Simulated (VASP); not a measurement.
# Ta2O5 (I4mm) in VASP: notebook

Runs on Ta2O5. Level: r2SCAN. Tasks: single point.

Program: VASP 6.6.1. These are calculated values, not measurements. Logs are shortened: lines on timing, memory, paths and dates and some standing lists are left out, and cuts for length are marked.

## 1. The cell of the first run

Symmetry: I4mm, No. 107, tetragonal system. The conventional cell has a = 5.247 Å, b = 5.247 Å, c = 9.551 Å, α = 90.00°, β = 90.00°, γ = 90.00°. Ta (site symmetry 4mm) has 5 O at 1.89 to 2.03 Å within 2.5 Å. Within 2.5 Å of Ta (site symmetry 4mm) lie 5 O at 1.88 to 1.92 Å. O (site symmetry 4mm) has 2 Ta at 1.88 to 2.03 Å within 2.5 Å. Within 2.5 Å of O (site symmetry m) lie 2 Ta at 1.89 to 1.92 Å.

## 2. Single point, r2SCAN (atom 1 (Ta) moved -0.150 Å towards its neighbour atom 2 (Ta) at 3.768 Å)

Input file POSCAR:

```
Ta2O5
1.0
   -2.6235558929      2.6235558929      4.7757106040
    2.6235558929     -2.6235558929      4.7757106040
    2.6235558929      2.6235558929     -4.7757106040
Ta O
2 5
Direct
    0.2129517002      0.2129517002      0.0000000000
    0.8027527690      0.8027527690      0.0000000000
    0.0000000000      0.0000000000      0.0000000000
    0.5000000000      0.0000000000      0.0000000000
    0.0000000000      0.5000000000      0.0000000000
    0.0000000000      0.0000000000      0.5000000000
    0.5000000000      0.5000000000      0.5000000000
```

Input file INCAR.step1:

```
SYSTEM = Ta2O5
  ALGO = Normal
  EDIFF = 1E-4
  ENCUT = 520
  GGA = PE
  ISMEAR = 0
  LASPH = .TRUE.
  LCHARG = .FALSE.
  LREAL = .FALSE.
  LWAVE = .TRUE.
  NBANDS = 35
  NELM = 60
  PREC = Accurate
  SIGMA = 0.05
```

Input file INCAR.step2:

```
SYSTEM = Ta2O5
  ALGO = Normal
  EDIFF = 1E-6
  ENCUT = 520
  ISIF = 2
  ISMEAR = 0
  ISTART = 1
  LASPH = .TRUE.
  LCHARG = .FALSE.
  LMIXTAU = .TRUE.
  LREAL = .FALSE.
  LWAVE = .FALSE.
  METAGGA = R2SCAN
  NBANDS = 35
  NELM = 60
  PREC = Accurate
  SIGMA = 0.05
```

Input file KPOINTS:

```
k-points
0
G
  8 8 8
  0 0 0
```

Potentials or basis: VASP PAW PBE potentials, release 64 (Ta_pv, O).

Started as:

```bash
$ cat potpaw_PBE.64/Ta_pv/POTCAR potpaw_PBE.64/O/POTCAR > POTCAR
$ cp INCAR.step1 INCAR
$ mpirun -np 1 vasp_std > vasp.out
$ cp INCAR.step2 INCAR
$ mpirun -np 1 vasp_std > vasp.out
```

OUTCAR:

```text
SYSTEM = Ta2O5
   EDIFF = 1E-6
   ENCUT = 520
   ISIF = 2
   ISMEAR = 0
   ISTART = 1
   LASPH = .TRUE.
   LREAL = .FALSE.
   METAGGA = R2SCAN
   NELM = 60
   PREC = Accurate

 ion  position               nearest neighbor table
   1  0.213  0.213  0.000-   4 1.89   5 1.89   7 1.89   6 1.89   3 2.03
   2  0.803  0.803  0.000-   3 1.88   4 1.92   5 1.92   6 1.92   7 1.92
   3  0.000  0.000  0.000-   2 1.88   1 2.03
   4  0.500  0.000  0.000-   1 1.89   2 1.92
   5  0.000  0.500  0.000-   1 1.89   2 1.92
   6  0.000  0.000  0.500-   1 1.89   2 1.92
   7  0.500  0.500  0.500-   1 1.89   2 1.92

  LATTYP: Found a body centered tetragonal cell.
 ALAT       =     5.2471117858
 C/A-ratio  =     1.8203197488

  Lattice vectors:

 A1 = (  -2.6235558929,   2.6235558929,   4.7757106040)
 A2 = (   2.6235558929,  -2.6235558929,   4.7757106040)
 A3 = (   2.6235558929,   2.6235558929,  -4.7757106040)

Analysis of symmetry for initial positions (statically):
=====================================================================
 Subroutine PRICEL returns:
 Original cell was already a primitive cell.

 Routine SETGRP: Setting up the symmetry group for a
 body centered tetragonal supercell.

 Subroutine GETGRP returns: Found  8 space group operations
 (whereof  8 operations were pure point group operations)
 out of a pool of 16 trial point group operations.

The static configuration has the point symmetry C_4v.

Analysis of symmetry for dynamics (positions and initial velocities):
=====================================================================
 Subroutine PRICEL returns:
 Original cell was already a primitive cell.

 Routine SETGRP: Setting up the symmetry group for a
 body centered tetragonal supercell.

 Subroutine GETGRP returns: Found  8 space group operations
 (whereof  8 operations were pure point group operations)
 out of a pool of 16 trial point group operations.

The dynamic configuration has the point symmetry C_4v.

 Subroutine INISYM returns: Found  8 space group operations
 (whereof  8 operations are pure point group operations),
 and found     1 'primitive' translations

----------------------------------------------------------------------------------------

                                     Primitive cell

  volume of cell :     131.4857

  direct lattice vectors                    reciprocal lattice vectors
    -2.623555893  2.623555893  4.775710604     0.000000000  0.190581036  0.104696461
     2.623555893 -2.623555893  4.775710604     0.190581036  0.000000000  0.104696461
     2.623555893  2.623555893 -4.775710604     0.190581036  0.190581036  0.000000000

  length of vectors
     6.047603064  6.047603064  6.047603064     0.217445350  0.217445350  0.269522286

  position of ions in fractional coordinates (direct lattice)
     0.212951700  0.212951700  0.000000000
     0.802752769  0.802752769  0.000000000
     0.000000000  0.000000000  0.000000000
     0.500000000  0.000000000  0.000000000
     0.000000000  0.500000000  0.000000000
     0.000000000  0.000000000  0.500000000
     0.500000000  0.500000000  0.500000000

  ion indices of the primitive-cell ions
   primitive index   ion index
                 1           1
                 2           2
                 3           3
                 4           4
                 5           5
                 6           6
                 7           7

----------------------------------------------------------------------------------------

 KPOINTS: k-points

Automatic generation of k-mesh.
 Grid dimensions read from file:
 generate k-points for:    8    8    8

 Generating k-lattice:

  Cartesian coordinates                     Fractional coordinates (reciprocal lattice)
     0.000000000  0.023822629  0.013087058     0.125000000  0.000000000  0.000000000
     0.023822629  0.000000000  0.013087058     0.000000000  0.125000000  0.000000000
     0.023822629  0.023822629  0.000000000     0.000000000  0.000000000  0.125000000

  Length of vectors
     0.027180669  0.027180669  0.033690286

  Shift w.r.t. Gamma in fractional coordinates (k-lattice)
     0.000000000  0.000000000  0.000000000

 Subroutine IBZKPT returns following result:
 ===========================================

 Found     59 irreducible k-points:

 Following reciprocal coordinates:
            Coordinates               Weight
  0.000000  0.000000  0.000000      1.000000
  0.125000 -0.000000  0.000000      8.000000
  0.250000 -0.000000  0.000000      8.000000
  0.375000 -0.000000  0.000000      8.000000
  0.500000 -0.000000  0.000000      4.000000
  0.125000  0.125000  0.000000      8.000000
[... 16 lines left out ...]
  0.250000  0.125000  0.125000     16.000000
  0.375000  0.125000  0.125000      8.000000
 [... further k-points ...]
   k-points           NKPTS =     59   k-points in BZ     NKDIM =     59   number of bands    NBANDS=     35
   number of dos      NEDOS =    301   number of ions     NIONS =      7
   total plane-waves  NPLWV = 110592
   dimension x,y,z NGX =    48 NGY =   48 NGZ =   48
   dimension x,y,z NGXF=    96 NGYF=   96 NGZF=   96
   ions per type =               2   5
   NGX,Y,Z   is equivalent  to a cutoff of  13.19, 13.19, 13.19 a.u.
   NGXF,Y,Z  is equivalent  to a cutoff of  26.39, 26.39, 26.39 a.u.
 SYSTEM =  Ta2O5
   PREC   = accura    normal or accurate (medium, high low for compatibility)
   ISTART =      1    job   : 0-new  1-cont  2-samecut
   ICHARG =      0    charge: 1-file 2-atom 10-const
   ISPIN  =      1    spin polarized calculation?
   LNONCOLLINEAR =      F non collinear calculations
   LSORBIT =      F    spin-orbit coupling
   LASPH  =      T    aspherical Exc in radial PAW
   ENCUT  =  520.0 eV  38.22 Ry    6.18 a.u.  11.24 11.24 11.24*2*pi/ulx,y,z
   NELM   =     60;   NELMIN=  2; NELMDL=  0     # of ELM steps
   EDIFF  = 0.1E-05   stopping-criterion for ELM
   LREAL  =      F    real-space projection
   EDIFFG = 0.1E-04   stopping-criterion for IOM
   NSW    =      0    number of steps for IOM
   IBRION =     -1    ionic relax: 0-MD 1-quasi-New 2-CG
   NFREE  =      0    steps in history (QN), initial steepest desc. (CG)
   ISIF   =      2    stress and relaxation
   ISYM   =      2    0-nonsym 1-usesym 2-fastsym
   POTIM  = 0.5000    time-step for ionic-motion
   TEBEG  =    0.0;   TEEND  =   0.0 temperature during run
   PSTRESS=    0.0 pullay stress
   NELECT =      52.0000    total number of electrons
   NUPDOWN=      -1.0000    fix difference up-down
   EMIN   =  10.00;   EMAX   =-10.00  energy-range for DOS
   EFERMI =   0.00;   METHOD = LEGACY
   ISMEAR =     0;   SIGMA  =   0.05  broadening in eV -4-tet -1-fermi 0-gaus
   EFERMI_NEDOS =   21; number of points for ismear=-14 and -15
   IALGO  =     38    algorithm
   IMIX   =      4    mixing-type and parameters
     AMIX     =   0.40;   BMIX     =  1.00
     AMIX_MAG =   1.60;   BMIX_MAG =  1.00
  volume/ion in A,a.u.               =      18.78       126.76
  Fermi-wavevector in a.u.,A,eV,Ry     =   1.201664  2.270816 19.646765  1.443996
  Thomas-Fermi vector in A             =   2.337467
   LORBIT       =      0    0 simple, 1 ext, 2 COOP (PROOUT), +10 PAW based schemes
   METAGGA = R2SCAN    functional components
   LHFCALC =     F    Hartree Fock is set to
   AEXX    =    0.0000 exact exchange contribution
   IVDW    =     0    specifies the selected vdW correction
   LEPSILON=     F    determine dielectric tensor
   LRPA    =     F    only Hartree local field effects (RPA)
 non-spin polarized calculation
 Gauss-broadening in eV      SIGMA  =   0.05
  energy-cutoff  :      520.00
  volume of cell :      131.49
 maximum number of plane-waves:      3568
 NGX is ok and might be reduce to    48
   NGX = 23   NGY = 23   NGZ = 23

 number of electron      52.0000004 magnetization

 Free energy of the ion-electron system (eV)
  ---------------------------------------------------
  ext. energy  EPLUGINS =         0.00000000
  ---------------------------------------------------
  free energy    TOTEN  =      -147.02638688 eV

  energy without entropy =     -147.02638688  energy(sigma->0) =     -147.02638688

 E-fermi :  -0.2434     XC(G=0):  -8.6183

 val. band max:       -0.5589244170   @ k =   0.0000   0.0000   0.0000
 cond. band min:       1.7855412229   @ k =   0.0000   0.0000   0.0000
 fundamental gap:      2.3444656399
 Fermi energy:        -0.2434107108

 k-point     1 :       0.0000    0.0000    0.0000
  band No.  band energies     occupation
      1     -36.7464      2.00000
      2     -36.6742      2.00000
      3     -36.6485      2.00000
      4     -36.6485      2.00000
      5     -36.4655      2.00000
      6     -36.4655      2.00000
[... 27 lines left out ...]
     34       6.5259      0.00000
     35       6.6731      0.00000

 k-point     2 :       0.1250   -0.0000    0.0000
  band No.  band energies     occupation
      1     -36.7464      2.00000
      2     -36.6778      2.00000
      3     -36.6438      2.00000
      4     -36.6406      2.00000
      5     -36.4704      2.00000
      6     -36.4702      2.00000
[... 27 lines left out ...]
     34       6.3688      0.00000
     35       6.8065      0.00000

 k-point     3 :       0.2500   -0.0000    0.0000
  band No.  band energies     occupation
      1     -36.7468      2.00000
      2     -36.6824      2.00000
      3     -36.6309      2.00000
      4     -36.6241      2.00000
      5     -36.4838      2.00000
      6     -36.4829      2.00000
[... 27 lines left out ...]
     34       5.9140      0.00000
     35       6.5646      0.00000

 k-point     4 :       0.3750   -0.0000    0.0000
  band No.  band energies     occupation
      1     -36.7475      2.00000
      2     -36.6846      2.00000
      3     -36.6151      2.00000
      4     -36.6071      2.00000
      5     -36.5001      2.00000
      6     -36.4983      2.00000
[... 27 lines left out ...]
     34       5.4720      0.00000
     35       6.4712      0.00000

 k-point     5 :       0.5000   -0.0000    0.0000
  band No.  band energies     occupation
      1     -36.7478      2.00000
      2     -36.6852      2.00000
      3     -36.6071      2.00000
      4     -36.5989      2.00000
      5     -36.5084      2.00000
      6     -36.5061      2.00000
[... 638 lines left out ...]
 k-point    22 :       0.1250    0.1250    0.1250
  band No.  band energies     occupation
      1     -36.7467      2.00000
      2     -36.6802      2.00000
      3     -36.6520      2.00000
      4     -36.6030      2.00000
      5     -36.5070      2.00000
      6     -36.4626      2.00000
[... 27 lines left out ...]
     34       6.3243      0.00000
     35       6.4302      0.00000

 k-point    23 :       0.2500    0.1250    0.1250
  band No.  band energies     occupation
      1     -36.7462      2.00000
      2     -36.6817      2.00000
      3     -36.6470      2.00000
      4     -36.6142      2.00000
      5     -36.4964      2.00000
      6     -36.4665      2.00000
[... 27 lines left out ...]
     34       6.0503      0.00000
     35       6.5200      0.00000

 k-point    24 :       0.3750    0.1250    0.1250
  band No.  band energies     occupation
      1     -36.7460      2.00000
      2     -36.6828      2.00000
      3     -36.6348      2.00000
      4     -36.6299      2.00000
      5     -36.4796      2.00000
      6     -36.4791      2.00000
[... 27 lines left out ...]
     34       5.6773      0.00000
     35       6.7970      0.00000

 [... further k-points ...]

------------------------ aborting loop because EDIFF is reached ----------------------------------------

  FORCE on cell =-STRESS in cart. coord.  units (eV):
  Direction    XX          YY          ZZ          XY          YZ          ZX
  --------------------------------------------------------------------------------------
  -------------------------------------------------------------------------------------
  Total        5.2904804      5.2904804     -5.4107999      0.0000000      0.0000000      0.0000000
  in kB       64.4654559     64.4654559    -65.9315704      0.0000000      0.0000000      0.0000000
  external PRESSURE =      20.9997805 kB  Pullay stress =       0.0000000 kB

 VOLUME and BASIS-vectors are now :
 -----------------------------------------------------------------------------
  energy-cutoff  :      520.00
  volume of cell :      131.49
      direct lattice vectors                 reciprocal lattice vectors
    -2.623555893  2.623555893  4.775710604     0.000000000  0.190581036  0.104696461
     2.623555893 -2.623555893  4.775710604     0.190581036  0.000000000  0.104696461
     2.623555893  2.623555893 -4.775710604     0.190581036  0.190581036  0.000000000

 POSITION                                       TOTAL-FORCE (eV/Angst)
 -----------------------------------------------------------------------------------
      0.00000      0.00000      2.03399        -0.000000     -0.000000     -4.356138
      0.00000      0.00000      7.66743        -0.000000     -0.000000      1.839585
      0.00000      0.00000      0.00000        -0.000000     -0.000000      1.220249
     -1.31178      1.31178      2.38786        -0.406637      0.406637      0.324076
      1.31178     -1.31178      2.38786         0.406637     -0.406637      0.324076
      1.31178      1.31178     -2.38786        -0.406637     -0.406637      0.324076
      1.31178      1.31178      2.38786         0.406637      0.406637      0.324076
 -----------------------------------------------------------------------------------
    total drift:                               -0.000003     -0.000003     -0.000330

  FREE ENERGIE OF THE ION-ELECTRON SYSTEM (eV)
  ---------------------------------------------------
  free  energy   TOTEN  =      -147.0263868817 eV

  energy  without entropy=     -147.0263868817  energy(sigma->0) =     -147.02638688
```

Wall time 16 min (1 thread of Intel Xeon 6975P-C (Granite Rapids), shared host); peak memory 0.49 GiB.

Results:

```yaml
Free_energy: -147.0264 eV
Pressure: 2.1 GPa
Largest_force: 4.356 eV/Å
Band_gap_on_the_k_mesh: 2.34 eV
```

Forces in eV/Å, atoms in the order of the input:
```
Ta   0.000  0.000 -4.356
Ta   0.000  0.000  1.840
O    0.000  0.000  1.220
O   -0.407  0.407  0.324
O    0.407 -0.407  0.324
O   -0.407 -0.407  0.324
O    0.407  0.407  0.324
```

Stress tensor (GPa, compression positive):
```
 6.45  0.00  0.00
 0.00  6.45  0.00
 0.00  0.00 -6.59
```

Caveat: the cell differs from its parent crystal (atom 1 (Ta) moved -0.150 Å towards its neighbour atom 2 (Ta) at 3.768 Å); the stress differs along the axes, from -7 to 6 GPa; the PAW data sets were made with another functional, which shifts forces and pressure a little; spin-orbit coupling is left out, which moves the levels of the heavy elements. A k mesh can miss the band edges.

[end of part 1 of 2]
